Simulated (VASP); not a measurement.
# YS (I4/mmm) in VASP: single point with PBEsol

Aim: the single point of YS with PBEsol.

Everything below comes from runs of VASP 6.6.1. Logs are shortened: lines on timing, memory, paths and dates and some standing lists are left out, and cuts for length are marked.

## (1) The cell of the first run

Symmetry: I4/mmm, No. 139, tetragonal system. Conventional cell: a = 3.818 Å, b = 3.818 Å, c = 21.350 Å, α = 90.00°, β = 90.00°, γ = 90.00°. Within 3.6 Å of Y (site symmetry 4mm) lie 5 S at 2.75 to 2.79 Å and 4 Y at 3.54 Å. S (site symmetry 4mm) has 5 Y at 2.75 to 2.79 Å within 3.6 Å.

## (2) Single point, PBEsol

File INCAR:

```
SYSTEM = YS
PREC = Accurate
ENCUT = 520
EDIFF = 1E-7
ISMEAR = -1
SIGMA = 0.1
LREAL = .False.
LASPH = .True.
NELM = 80
ALGO = Normal
ISIF = 2
LWAVE = .False.
LCHARG = .False.
GGA = PS
NBANDS = 25
```

File KPOINTS:

```
regular mesh
0
Gamma
  9 9 9
  0 0 0
```

File POSCAR:

```
YS
1.0
   11.0108720000      0.0000000000      0.0000000000
    9.6873298375      5.2340178467      0.0000000000
  -10.3491009088     -2.6170089208      2.6993845389
Y S
2 2
Direct
    0.3036540000      0.3036540000      0.0000000000
    0.6963460000      0.6963460000      0.0000000000
    0.1729600000      0.1729600000      0.0000000000
    0.8270400000      0.8270400000      0.0000000000
```

Potentials or basis: VASP PAW PBE potentials, release 64 (Y_sv, S).

Launch:

```console
cat potpaw_PBE.64/Y_sv/POTCAR potpaw_PBE.64/S/POTCAR > POTCAR
mpirun -np 1 vasp_std > vasp.out
```

OUTCAR:

```text
SYSTEM = YS
   PREC = Accurate
   ENCUT = 520
   EDIFF = 1E-7
   ISMEAR = -1
   LREAL = .False.
   LASPH = .True.
   NELM = 80
   ISIF = 2
   GGA = PS

 ion  position               nearest neighbor table
   1  0.304  0.304  0.000-   4 2.75   4 2.75   4 2.75   4 2.75   3 2.79   2 3.54   2 3.54   2 3.54
                             2 3.54
   2  0.696  0.696  0.000-   3 2.75   3 2.75   3 2.75   3 2.75   4 2.79   1 3.54   1 3.54   1 3.54
                             1 3.54
   3  0.173  0.173  0.000-   2 2.75   2 2.75   2 2.75   2 2.75   1 2.79
   4  0.827  0.827  0.000-   1 2.75   1 2.75   1 2.75   1 2.75   2 2.79

  LATTYP: Found a body centered tetragonal cell.
 ALAT       =     3.8175061962
 C/A-ratio  =     5.5925826758

  Lattice vectors:

 A1 = (  11.0108720000,   0.0000000000,   0.0000000000)
 A2 = (   9.6873298375,   5.2340178467,   0.0000000000)
 A3 = ( -10.3491009088,  -2.6170089208,   2.6993845389)

Analysis of symmetry for initial positions (statically):
=====================================================================
 Subroutine PRICEL returns:
 Original cell was already a primitive cell.

 Routine SETGRP: Setting up the symmetry group for a
 body centered tetragonal supercell.

 Subroutine GETGRP returns: Found 16 space group operations
 (whereof 16 operations were pure point group operations)
 out of a pool of 16 trial point group operations.

The static configuration has the point symmetry D_4h.

Analysis of symmetry for dynamics (positions and initial velocities):
=====================================================================
 Subroutine PRICEL returns:
 Original cell was already a primitive cell.

 Routine SETGRP: Setting up the symmetry group for a
 body centered tetragonal supercell.

 Subroutine GETGRP returns: Found 16 space group operations
 (whereof 16 operations were pure point group operations)
 out of a pool of 16 trial point group operations.

The dynamic configuration has the point symmetry D_4h.

 Subroutine INISYM returns: Found 16 space group operations
 (whereof 16 operations are pure point group operations),
 and found     1 'primitive' translations

----------------------------------------------------------------------------------------

                                     Primitive cell

  volume of cell :     155.5685

  direct lattice vectors                    reciprocal lattice vectors
    11.010872000  0.000000000  0.000000000     0.090819328 -0.168092050  0.185227407
     9.687329838  5.234017847  0.000000000     0.000000000  0.191057812  0.185227407
   -10.349100909 -2.617008921  2.699384539     0.000000000  0.000000000  0.370454815

  length of vectors
    11.010872000 11.010872000 11.010872000     0.266105769  0.266105769  0.370454815

  position of ions in fractional coordinates (direct lattice)
     0.303654000  0.303654000  0.000000000
     0.696346000  0.696346000  0.000000000
     0.172960000  0.172960000  0.000000000
     0.827040000  0.827040000  0.000000000

  ion indices of the primitive-cell ions
   primitive index   ion index
                 1           1
                 2           2
                 3           3
                 4           4

----------------------------------------------------------------------------------------

 KPOINTS: regular mesh

Automatic generation of k-mesh.
 Grid dimensions read from file:
 generate k-points for:    9    9    9

 Generating k-lattice:

  Cartesian coordinates                     Fractional coordinates (reciprocal lattice)
     0.010091036 -0.018676894  0.020580823     0.111111111  0.000000000 -0.000000000
     0.000000000  0.021228646  0.020580823     0.000000000  0.111111111  0.000000000
     0.000000000  0.000000000  0.041161646     0.000000000  0.000000000  0.111111111

  Length of vectors
     0.029567308  0.029567308  0.041161646

  Shift w.r.t. Gamma in fractional coordinates (k-lattice)
     0.000000000  0.000000000  0.000000000

 Subroutine IBZKPT returns following result:
 ===========================================

 Found     75 irreducible k-points:

 Following reciprocal coordinates:
            Coordinates               Weight
  0.000000  0.000000  0.000000      1.000000
  0.111111 -0.000000  0.000000      8.000000
  0.222222  0.000000  0.000000      8.000000
  0.333333 -0.000000  0.000000      8.000000
  0.444444  0.000000  0.000000      8.000000
  0.111111  0.111111 -0.000000      8.000000
[... 16 lines left out ...]
 -0.333333  0.333333 -0.000000      4.000000
  0.444444  0.444444  0.000000      8.000000
 [... further k-points ...]
   k-points           NKPTS =     75   k-points in BZ     NKDIM =     75   number of bands    NBANDS=     25
   number of dos      NEDOS =    301   number of ions     NIONS =      4
   total plane-waves  NPLWV = 592704
   dimension x,y,z NGX =    84 NGY =   84 NGZ =   84
   dimension x,y,z NGXF=   168 NGYF=  168 NGZF=  168
   ions per type =               2   2
   NGX,Y,Z   is equivalent  to a cutoff of  12.68, 12.68, 12.68 a.u.
   NGXF,Y,Z  is equivalent  to a cutoff of  25.37, 25.37, 25.37 a.u.
 SYSTEM =  YS
   PREC   = accura    normal or accurate (medium, high low for compatibility)
   ISTART =      0    job   : 0-new  1-cont  2-samecut
   ICHARG =      2    charge: 1-file 2-atom 10-const
   ISPIN  =      1    spin polarized calculation?
   LNONCOLLINEAR =      F non collinear calculations
   LSORBIT =      F    spin-orbit coupling
   LASPH  =      T    aspherical Exc in radial PAW
   ENCUT  =  520.0 eV  38.22 Ry    6.18 a.u.  20.47 20.47 20.47*2*pi/ulx,y,z
   NELM   =     80;   NELMIN=  2; NELMDL= -5     # of ELM steps
   EDIFF  = 0.1E-06   stopping-criterion for ELM
   LREAL  =      F    real-space projection
   EDIFFG = 0.1E-05   stopping-criterion for IOM
   NSW    =      0    number of steps for IOM
   IBRION =     -1    ionic relax: 0-MD 1-quasi-New 2-CG
   NFREE  =      0    steps in history (QN), initial steepest desc. (CG)
   ISIF   =      2    stress and relaxation
   ISYM   =      2    0-nonsym 1-usesym 2-fastsym
   POTIM  = 0.5000    time-step for ionic-motion
   TEBEG  =    0.0;   TEEND  =   0.0 temperature during run
   PSTRESS=    0.0 pullay stress
   NELECT =      34.0000    total number of electrons
   NUPDOWN=      -1.0000    fix difference up-down
   EMIN   =  10.00;   EMAX   =-10.00  energy-range for DOS
   EFERMI =   0.00;   METHOD = LEGACY
   ISMEAR =    -1;   SIGMA  =   0.10  broadening in eV -4-tet -1-fermi 0-gaus
   EFERMI_NEDOS =   21; number of points for ismear=-14 and -15
   IALGO  =     38    algorithm
   IMIX   =      4    mixing-type and parameters
     AMIX     =   0.40;   BMIX     =  1.00
     AMIX_MAG =   1.60;   BMIX_MAG =  1.00
  volume/ion in A,a.u.               =      38.89       262.46
  Fermi-wavevector in a.u.,A,eV,Ry     =   0.986114  1.863486 13.230596  0.972421
  Thomas-Fermi vector in A             =   2.117471
   LORBIT       =      0    0 simple, 1 ext, 2 COOP (PROOUT), +10 PAW based schemes
   GGA     = PS    functional components
   LHFCALC =     F    Hartree Fock is set to
   AEXX    =    0.0000 exact exchange contribution
   IVDW    =     0    specifies the selected vdW correction
   LEPSILON=     F    determine dielectric tensor
   LRPA    =     F    only Hartree local field effects (RPA)
 non-spin polarized calculation
  energy-cutoff  :      520.00
  volume of cell :      155.57
 maximum number of plane-waves:      4206
 NGX is ok and might be reduce to    84
   NGX = 41   NGY = 41   NGZ = 41

 number of electron      34.0000000 magnetization

 Free energy of the ion-electron system (eV)
  ---------------------------------------------------
  ext. energy  EPLUGINS =         0.00000000
  ---------------------------------------------------
  free energy    TOTEN  =       -29.84183439 eV

  energy without entropy =      -29.78827040  energy(sigma->0) =      -29.81505239

 E-fermi :   2.1324     XC(G=0):  -6.7000

 val. band max:        2.0789214748   @ k =  -0.2222   0.2222   0.1111
 cond. band min:       2.1506607579   @ k =  -0.3333   0.3333  -0.0000
 fundamental gap:      0.0717392831
 Fermi energy:         2.1323624806

 k-point     1 :       0.0000    0.0000    0.0000
  band No.  band energies     occupation
      1     -40.9236      2.00000
      2     -40.8681      2.00000
      3     -21.1708      2.00000
      4     -20.9672      2.00000
      5     -20.9672      2.00000
      6     -20.9405      2.00000
[... 17 lines left out ...]
     24       4.4819      0.00000
     25       4.8424      0.00000

 k-point     2 :       0.1111   -0.0000    0.0000
  band No.  band energies     occupation
      1     -40.9205      2.00000
      2     -40.8683      2.00000
      3     -21.1703      2.00000
      4     -21.0402      2.00000
      5     -20.9588      2.00000
      6     -20.8981      2.00000
[... 17 lines left out ...]
     24       4.9865      0.00000
     25       5.0023      0.00000

 k-point     3 :       0.2222    0.0000    0.0000
  band No.  band energies     occupation
      1     -40.9121      2.00000
      2     -40.8695      2.00000
      3     -21.1795      2.00000
      4     -21.1403      2.00000
      5     -20.9360      2.00000
      6     -20.8973      2.00000
[... 17 lines left out ...]
     24       5.1354      0.00000
     25       5.5390      0.00000

 k-point     4 :       0.3333   -0.0000    0.0000
  band No.  band energies     occupation
      1     -40.9007      2.00000
      2     -40.8728      2.00000
      3     -21.2280      2.00000
      4     -21.2184      2.00000
      5     -20.9298      2.00000
      6     -20.9044      2.00000
[... 17 lines left out ...]
     24       5.2842      0.00000
     25       5.5120      0.00000
[... 477 lines left out ...]
 k-point    22 :      -0.4444    0.3333   -0.0000
  band No.  band energies     occupation
      1     -40.8779      2.00000
      2     -40.8731      2.00000
      3     -21.1968      2.00000
      4     -21.1813      2.00000
      5     -21.0461      2.00000
      6     -21.0000      2.00000
[... 17 lines left out ...]
     24       5.9958      0.00000
     25       6.4456      0.00000

 k-point    23 :      -0.3333    0.3333   -0.0000
  band No.  band energies     occupation
      1     -40.8850      2.00000
      2     -40.8711      2.00000
      3     -21.1907      2.00000
      4     -21.1343      2.00000
      5     -21.0987      2.00000
      6     -20.9773      2.00000
[... 17 lines left out ...]
     24       5.5599      0.00000
     25       6.1723      0.00000

 k-point    24 :       0.4444    0.4444    0.0000
  band No.  band energies     occupation
      1     -40.8738      2.00000
      2     -40.8721      2.00000
      3     -21.1905      2.00000
      4     -21.1823      2.00000
      5     -21.0344      2.00000
      6     -21.0068      2.00000
[... 17 lines left out ...]
     24       6.3032      0.00000
     25       6.3572      0.00000

 [... further k-points ...]

------------------------ aborting loop because EDIFF is reached ----------------------------------------

  FORCE on cell =-STRESS in cart. coord.  units (eV):
  Direction    XX          YY          ZZ          XY          YZ          ZX
  --------------------------------------------------------------------------------------
  -------------------------------------------------------------------------------------
  Total       -1.2147606     -2.2832111     -2.3562003      0.2886393     -0.0000000     -0.0000000
  in kB      -12.5106421    -23.5144584    -24.2661634      2.9726546     -0.0000000     -0.0000001
  external PRESSURE =     -20.0970880 kB  Pullay stress =       0.0000000 kB

 VOLUME and BASIS-vectors are now :
 -----------------------------------------------------------------------------
  energy-cutoff  :      520.00
  volume of cell :      155.57
      direct lattice vectors                 reciprocal lattice vectors
    11.010872000  0.000000000  0.000000000     0.090819328 -0.168092050  0.185227407
     9.687329838  5.234017847  0.000000000     0.000000000  0.191057812  0.185227407
   -10.349100909 -2.617008921  2.699384539     0.000000000  0.000000000  0.370454815

 POSITION                                       TOTAL-FORCE (eV/Angst)
 -----------------------------------------------------------------------------------
      6.28509      1.58933      0.00000        -0.081258     -0.020548      0.000000
     14.41311      3.64469      0.00000         0.081258      0.020548      0.000000
      3.57996      0.90528      0.00000         0.272774      0.068977     -0.000000
     17.11824      4.32874      0.00000        -0.272774     -0.068977      0.000000
 -----------------------------------------------------------------------------------
    total drift:                               -0.000000     -0.000000      0.000000

  FREE ENERGIE OF THE ION-ELECTRON SYSTEM (eV)
  ---------------------------------------------------
  free  energy   TOTEN  =       -29.8418343886 eV

  energy  without entropy=      -29.7882703992  energy(sigma->0) =      -29.81505239
```

It took 74 min on 1 thread of AMD EPYC 7R13 (Zen 3), shared host; peak memory 1.2 GiB.

Results:

| Property | Result |
| --- | --- |
| Free energy | -29.8418 eV |
| Pressure | -2.0 GPa |
| Largest force | 0.281 eV/Å |
| Band gap on the k mesh | zero (bands 17 and 18 overlap by 1.71 eV) |

Forces in eV/Å, atoms in the order of the input:
```
Y   -0.081 -0.021  0.000
Y    0.081  0.021  0.000
S    0.273  0.069  0.000
S   -0.273 -0.069  0.000
```

Caveat: the PAW data sets were made with another functional, which shifts forces and pressure a little.

The gap in the log of VASP goes by the Fermi energy; the results here count the filled bands.